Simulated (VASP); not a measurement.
# InBi (P4/nmm) in VASP: electric field gradients with r2SCAN

Aim: the electric field gradients of InBi with r2SCAN.

Everything below comes from runs of VASP 6.6.1. Logs are shortened: lines on timing, memory, paths and dates and some standing lists are left out, and cuts for length are marked.

## (1) The cell of the first run

Symmetry: P4/nmm, No. 129, tetragonal system. The conventional cell has a = 4.911 Å, b = 4.911 Å, c = 5.222 Å, α = 90.00°, β = 90.00°, γ = 90.00°. In (site symmetry -4m2) has 8 Bi at 3.09 to 4.15 Å and 4 In at 3.47 Å within 4.2 Å. Bi (site symmetry 4mm) has 8 In at 3.09 to 4.15 Å and 4 Bi at 3.77 Å within 4.2 Å.

## (2) Electric field gradients, r2SCAN

File POSCAR:

```
InBi
1.0
    4.9108192000      0.0000000000      0.0000000000
    0.0000000000      4.9108192000      0.0000000000
    0.0000000000      0.0000000000      5.2222825100
In Bi
2 2
Direct
    0.5000000000      0.5000000000      0.0000000000
    0.0000000000      0.0000000000      0.0000000000
    0.5000000000      0.0000000000      0.3600142200
    0.0000000000      0.5000000000      0.6399857800
```

File INCAR.step1:

```
  ALGO = Normal
  EDIFF = 1E-4
  ENCUT = 520
  GGA = PE
  ISMEAR = -1
  LASPH = True
  LCHARG = False
  LREAL = False
  LWAVE = True
  NBANDS = 36
  NELM = 100
  PREC = Accurate
  SIGMA = 0.03
```

File INCAR.step2:

```
  ALGO = Normal
  EDIFF = 1E-8
  ENCUT = 520
  ISIF = 2
  ISMEAR = -1
  ISTART = 1
  LASPH = True
  LCHARG = False
  LEFG = True
  LMIXTAU = True
  LREAL = False
  LWAVE = False
  METAGGA = R2SCAN
  NBANDS = 36
  NELM = 100
  PREC = Accurate
  SIGMA = 0.03
```

File KPOINTS:

```
k-points
0
Gamma
  8 8 7
```

Potentials or basis: VASP PAW PBE potentials, release 64 (In_d, Bi_d).

On the command line:

```bash
cat potpaw_PBE.64/In_d/POTCAR potpaw_PBE.64/Bi_d/POTCAR > POTCAR
cp INCAR.step1 INCAR
mpirun -np 1 vasp_std > vasp.out
cp INCAR.step2 INCAR
mpirun -np 1 vasp_std > vasp.out
```

OUTCAR:

```text
EDIFF = 1E-8
   ENCUT = 520
   ISIF = 2
   ISMEAR = -1
   ISTART = 1
   LASPH = True
   LREAL = False
   METAGGA = R2SCAN
   NELM = 100
   PREC = Accurate

 ion  position               nearest neighbor table
   1  0.500  0.500  0.000-   3 3.09   4 3.09   3 3.09   4 3.09   2 3.47   2 3.47   2 3.47   2 3.47

   2  0.000  0.000  0.000-   3 3.09   4 3.09   4 3.09   3 3.09   1 3.47   1 3.47   1 3.47   1 3.47

   3  0.500  0.000  0.360-   1 3.09   2 3.09   1 3.09   2 3.09   4 3.77   4 3.77   4 3.77   4 3.77

   4  0.000  0.500  0.640-   1 3.09   2 3.09   2 3.09   1 3.09   3 3.77   3 3.77   3 3.77   3 3.77

  LATTYP: Found a simple tetragonal cell.
 ALAT       =     4.9108192000
 C/A-ratio  =     1.0634239008

  Lattice vectors:

 A1 = (   4.9108192000,   0.0000000000,   0.0000000000)
 A2 = (   0.0000000000,   4.9108192000,   0.0000000000)
 A3 = (   0.0000000000,   0.0000000000,   5.2222825100)

Analysis of symmetry for initial positions (statically):
=====================================================================
 Subroutine PRICEL returns:
 Original cell was already a primitive cell.

 Routine SETGRP: Setting up the symmetry group for a
 simple tetragonal supercell.

 Subroutine GETGRP returns: Found 16 space group operations
 (whereof  8 operations were pure point group operations)
 out of a pool of 16 trial point group operations.

The static configuration has the point symmetry D_2d.
 The point group associated with its full space group is D_4h.

Analysis of symmetry for dynamics (positions and initial velocities):
=====================================================================
 Subroutine PRICEL returns:
 Original cell was already a primitive cell.

 Routine SETGRP: Setting up the symmetry group for a
 simple tetragonal supercell.

 Subroutine GETGRP returns: Found 16 space group operations
 (whereof  8 operations were pure point group operations)
 out of a pool of 16 trial point group operations.

The dynamic configuration has the point symmetry D_2d.
 The point group associated with its full space group is D_4h.

 Subroutine INISYM returns: Found 16 space group operations
 (whereof  8 operations are pure point group operations),
 and found     1 'primitive' translations

----------------------------------------------------------------------------------------

                                     Primitive cell

  volume of cell :     125.9413

  direct lattice vectors                    reciprocal lattice vectors
     4.910819200  0.000000000  0.000000000     0.203632013  0.000000000  0.000000000
     0.000000000  4.910819200  0.000000000     0.000000000  0.203632013  0.000000000
     0.000000000  0.000000000  5.222282510     0.000000000  0.000000000  0.191487151

  length of vectors
     4.910819200  4.910819200  5.222282510     0.203632013  0.203632013  0.191487151

  position of ions in fractional coordinates (direct lattice)
     0.500000000  0.500000000  0.000000000
     0.000000000  0.000000000  0.000000000
     0.500000000  0.000000000  0.360014220
     0.000000000  0.500000000  0.639985780

  ion indices of the primitive-cell ions
   primitive index   ion index
                 1           1
                 2           2
                 3           3
                 4           4

----------------------------------------------------------------------------------------

 KPOINTS: k-points

Automatic generation of k-mesh.
 Grid dimensions read from file:
 generate k-points for:    8    8    7

 Generating k-lattice:

  Cartesian coordinates                     Fractional coordinates (reciprocal lattice)
     0.025454002  0.000000000  0.000000000     0.125000000  0.000000000  0.000000000
     0.000000000  0.025454002  0.000000000     0.000000000  0.125000000  0.000000000
     0.000000000  0.000000000  0.027355307     0.000000000  0.000000000  0.142857143

  Length of vectors
     0.025454002  0.025454002  0.027355307

  Shift w.r.t. Gamma in fractional coordinates (k-lattice)
     0.000000000  0.000000000  0.000000000

 Subroutine IBZKPT returns following result:
 ===========================================

 Found     60 irreducible k-points:

 Following reciprocal coordinates:
            Coordinates               Weight
  0.000000  0.000000  0.000000      1.000000
  0.125000  0.000000  0.000000      4.000000
  0.250000  0.000000  0.000000      4.000000
  0.375000  0.000000  0.000000      4.000000
  0.500000  0.000000  0.000000      2.000000
  0.125000  0.125000  0.000000      4.000000
[... 16 lines left out ...]
  0.375000  0.125000  0.142857     16.000000
  0.500000  0.125000  0.142857      8.000000
 [... further k-points ...]
   k-points           NKPTS =     60   k-points in BZ     NKDIM =     60   number of bands    NBANDS=     36
   number of dos      NEDOS =    301   number of ions     NIONS =      4
   total plane-waves  NPLWV =  64000
   dimension x,y,z NGX =    40 NGY =   40 NGZ =   40
   dimension x,y,z NGXF=    80 NGYF=   80 NGZF=   80
   ions per type =               2   2
   NGX,Y,Z   is equivalent  to a cutoff of  13.54, 13.54, 12.73 a.u.
   NGXF,Y,Z  is equivalent  to a cutoff of  27.08, 27.08, 25.47 a.u.
 SYSTEM =  unknown system
   PREC   = accura    normal or accurate (medium, high low for compatibility)
   ISTART =      1    job   : 0-new  1-cont  2-samecut
   ICHARG =      0    charge: 1-file 2-atom 10-const
   ISPIN  =      1    spin polarized calculation?
   LNONCOLLINEAR =      F non collinear calculations
   LSORBIT =      F    spin-orbit coupling
   LASPH  =      T    aspherical Exc in radial PAW
   ENCUT  =  520.0 eV  38.22 Ry    6.18 a.u.   9.13  9.13  9.71*2*pi/ulx,y,z
   NELM   =    100;   NELMIN=  2; NELMDL=  0     # of ELM steps
   EDIFF  = 0.1E-07   stopping-criterion for ELM
   LREAL  =      F    real-space projection
   EDIFFG = 0.1E-06   stopping-criterion for IOM
   NSW    =      0    number of steps for IOM
   IBRION =     -1    ionic relax: 0-MD 1-quasi-New 2-CG
   NFREE  =      0    steps in history (QN), initial steepest desc. (CG)
   ISIF   =      2    stress and relaxation
   ISYM   =      2    0-nonsym 1-usesym 2-fastsym
   POTIM  = 0.5000    time-step for ionic-motion
   TEBEG  =    0.0;   TEEND  =   0.0 temperature during run
   PSTRESS=    0.0 pullay stress
   NELECT =      56.0000    total number of electrons
   NUPDOWN=      -1.0000    fix difference up-down
   EMIN   =  10.00;   EMAX   =-10.00  energy-range for DOS
   EFERMI =   0.00;   METHOD = LEGACY
   ISMEAR =    -1;   SIGMA  =   0.03  broadening in eV -4-tet -1-fermi 0-gaus
   EFERMI_NEDOS =   21; number of points for ismear=-14 and -15
   IALGO  =     38    algorithm
   IMIX   =      4    mixing-type and parameters
     AMIX     =   0.40;   BMIX     =  1.00
     AMIX_MAG =   1.60;   BMIX_MAG =  1.00
  volume/ion in A,a.u.               =      31.49       212.47
  Fermi-wavevector in a.u.,A,eV,Ry     =   1.249534  2.361277 21.243256  1.561335
  Thomas-Fermi vector in A             =   2.383570
   LORBIT       =      0    0 simple, 1 ext, 2 COOP (PROOUT), +10 PAW based schemes
   METAGGA = R2SCAN    functional components
   LHFCALC =     F    Hartree Fock is set to
   AEXX    =    0.0000 exact exchange contribution
   IVDW    =     0    specifies the selected vdW correction
   LEPSILON=     F    determine dielectric tensor
   LRPA    =     F    only Hartree local field effects (RPA)
 non-spin polarized calculation
  energy-cutoff  :      520.00
  volume of cell :      125.94
 maximum number of plane-waves:      3410
 NGX is ok and might be reduce to    40
   NGX = 19   NGY = 19   NGZ = 19

 number of electron      55.9999988 magnetization

 Free energy of the ion-electron system (eV)
  ---------------------------------------------------
  ext. energy  EPLUGINS =         0.00000000
  ---------------------------------------------------
  free energy    TOTEN  =      -162.25884196 eV

  energy without entropy =     -162.25580866  energy(sigma->0) =     -162.25732531

 E-fermi :   6.3271     XC(G=0): -10.3885

 val. band max:        6.2408833293   @ k =   0.1250   0.0000   0.2857
 cond. band min:       6.3581498870   @ k =   0.1250   0.1250   0.2857
 fundamental gap:      0.1172665577
 Fermi energy:         6.3271012140

 k-point     1 :       0.0000    0.0000    0.0000
  band No.  band energies     occupation
      1     -16.8099      2.00000
      2     -16.8081      2.00000
      3     -16.7843      2.00000
      4     -16.7843      2.00000
      5     -16.7699      2.00000
      6     -16.7683      2.00000
[... 28 lines left out ...]
     35      12.7601      0.00000
     36      12.7602      0.00000

 k-point     2 :       0.1250    0.0000    0.0000
  band No.  band energies     occupation
      1     -16.8096      2.00000
      2     -16.8065      2.00000
      3     -16.7858      2.00000
      4     -16.7849      2.00000
      5     -16.7733      2.00000
      6     -16.7692      2.00000
[... 28 lines left out ...]
     35      12.2409      0.00000
     36      12.4658      0.00000

 k-point     3 :       0.2500    0.0000    0.0000
  band No.  band energies     occupation
      1     -16.8084      2.00000
      2     -16.8020      2.00000
      3     -16.7898      2.00000
      4     -16.7857      2.00000
      5     -16.7797      2.00000
      6     -16.7716      2.00000
[... 28 lines left out ...]
     35      11.7819      0.00000
     36      12.6285      0.00000
[... 742 lines left out ...]
 k-point    23 :       0.3750    0.1250    0.1429
  band No.  band energies     occupation
      1     -16.8043      2.00000
      2     -16.7954      2.00000
      3     -16.7943      2.00000
      4     -16.7851      2.00000
      5     -16.7836      2.00000
      6     -16.7754      2.00000
[... 28 lines left out ...]
     35      11.7318      0.00000
     36      12.9663      0.00000

 k-point    24 :       0.5000    0.1250    0.1429
  band No.  band energies     occupation
      1     -16.7996      2.00000
      2     -16.7996      2.00000
      3     -16.7904      2.00000
      4     -16.7904      2.00000
      5     -16.7799      2.00000
      6     -16.7799      2.00000
[... 28 lines left out ...]
     35      12.1550      0.00000
     36      12.1550      0.00000

 [... further k-points ...]
[... 5 lines left out ...]
  --------------------------------------------------------------------------------------
  -------------------------------------------------------------------------------------
  Total       -0.3400662     -0.3400662      0.1546966      0.0000000      0.0000000      0.0000000
  in kB       -4.3261920     -4.3261920      1.9679909      0.0000000      0.0000000      0.0000000
  external PRESSURE =      -2.2281310 kB  Pullay stress =       0.0000000 kB

 VOLUME and BASIS-vectors are now :
 -----------------------------------------------------------------------------
  energy-cutoff  :      520.00
  volume of cell :      125.94
      direct lattice vectors                 reciprocal lattice vectors
     4.910819200  0.000000000  0.000000000     0.203632013  0.000000000  0.000000000
     0.000000000  4.910819200  0.000000000     0.000000000  0.203632013  0.000000000
     0.000000000  0.000000000  5.222282510     0.000000000  0.000000000  0.191487151

 POSITION                                       TOTAL-FORCE (eV/Angst)
 -----------------------------------------------------------------------------------
      2.45541      2.45541      0.00000         0.000000      0.000000      0.000000
      0.00000      0.00000      0.00000         0.000000     -0.000000      0.000000
      2.45541      0.00000      1.88010         0.000000      0.000000      0.025205
      0.00000      2.45541      3.34219        -0.000000      0.000000     -0.025205
 -----------------------------------------------------------------------------------
    total drift:                               -0.000000     -0.000000     -0.000000

  FREE ENERGIE OF THE ION-ELECTRON SYSTEM (eV)
  ---------------------------------------------------
  free  energy   TOTEN  =      -162.2588419591 eV

  energy  without entropy=     -162.2558086614  energy(sigma->0) =     -162.25732531

 Electric field gradients (V/A^2)
---------------------------------------------------------------------
 ion       V_xx      V_yy      V_zz      V_xy      V_xz      V_yz
---------------------------------------------------------------------
   1      12.255    12.255   -24.510     0.000    -0.000    -0.000
   2      12.255    12.255   -24.510    -0.000    -0.000    -0.000
   3      37.966    37.966   -75.932    -0.000    -0.000    -0.000
   4      37.966    37.966   -75.932    -0.000    -0.000     0.000
---------------------------------------------------------------------

 Electric field gradients after diagonalization (V/A^2)
 (convention: |V_zz| > |V_xx| > |V_yy|)
----------------------------------------------------------------------
 ion       V_xx      V_yy      V_zz     asymmetry (V_yy - V_xx)/ V_zz
----------------------------------------------------------------------
   1      12.255    12.255   -24.510       0.000
   2      12.255    12.255   -24.510       0.000
   3      37.966    37.966   -75.932       0.000
   4      37.966    37.966   -75.932       0.000
----------------------------------------------------------------------

           NMR quadrupolar parameters

 Cq : quadrupolar parameter    Cq=e*Q*V_zz/h
 eta: asymmetry parameters     (V_yy - V_xx)/ V_zz
 Q  : nuclear electric quadrupole moment in mb (millibarn)
----------------------------------------------------------------------
 ion       Cq(MHz)       eta       Q (mb)
----------------------------------------------------------------------
   1      -0.059       0.000       1.000
   2      -0.059       0.000       1.000
   3      -0.184       0.000       1.000
   4      -0.184       0.000       1.000
----------------------------------------------------------------------
```

Wall time 13 min (1 thread of Intel Xeon Platinum 8488C (Sapphire Rapids), shared host); peak memory 0.41 GiB.

What came out:

```yaml
Free_energy: -162.2588 eV
Pressure: -0.2 GPa
Largest_force: 0.025 eV/Å
Band_gap_on_the_k_mesh: zero (bands 28 and 29 overlap by 1.87 eV)
Largest_electric_field_gradient_by_atom: In -24.5; Bi -75.9 V/Å²
```

Forces on the atoms (eV/Å):
```
In   0.000  0.000  0.000
In   0.000  0.000  0.000
Bi   0.000  0.000  0.025
Bi   0.000  0.000 -0.025
```

Electric field gradients, principal values (V/Å²):
```
atom   least  middle  greatest (by size)
1 In  12.255  12.255             -24.510
2 In  12.255  12.255             -24.510
3 Bi  37.966  37.966             -75.932
4 Bi  37.966  37.966             -75.932
```

Caveat: without QUAD_EFG the Cq values of the log hold for a quadrupole moment of 1 mb, not for the nuclei; the PAW data sets were made with another functional, which shifts forces and pressure a little; spin-orbit coupling is left out, which moves the levels of the heavy elements.

The gap in the log of VASP goes by the Fermi energy; the results here count the filled bands.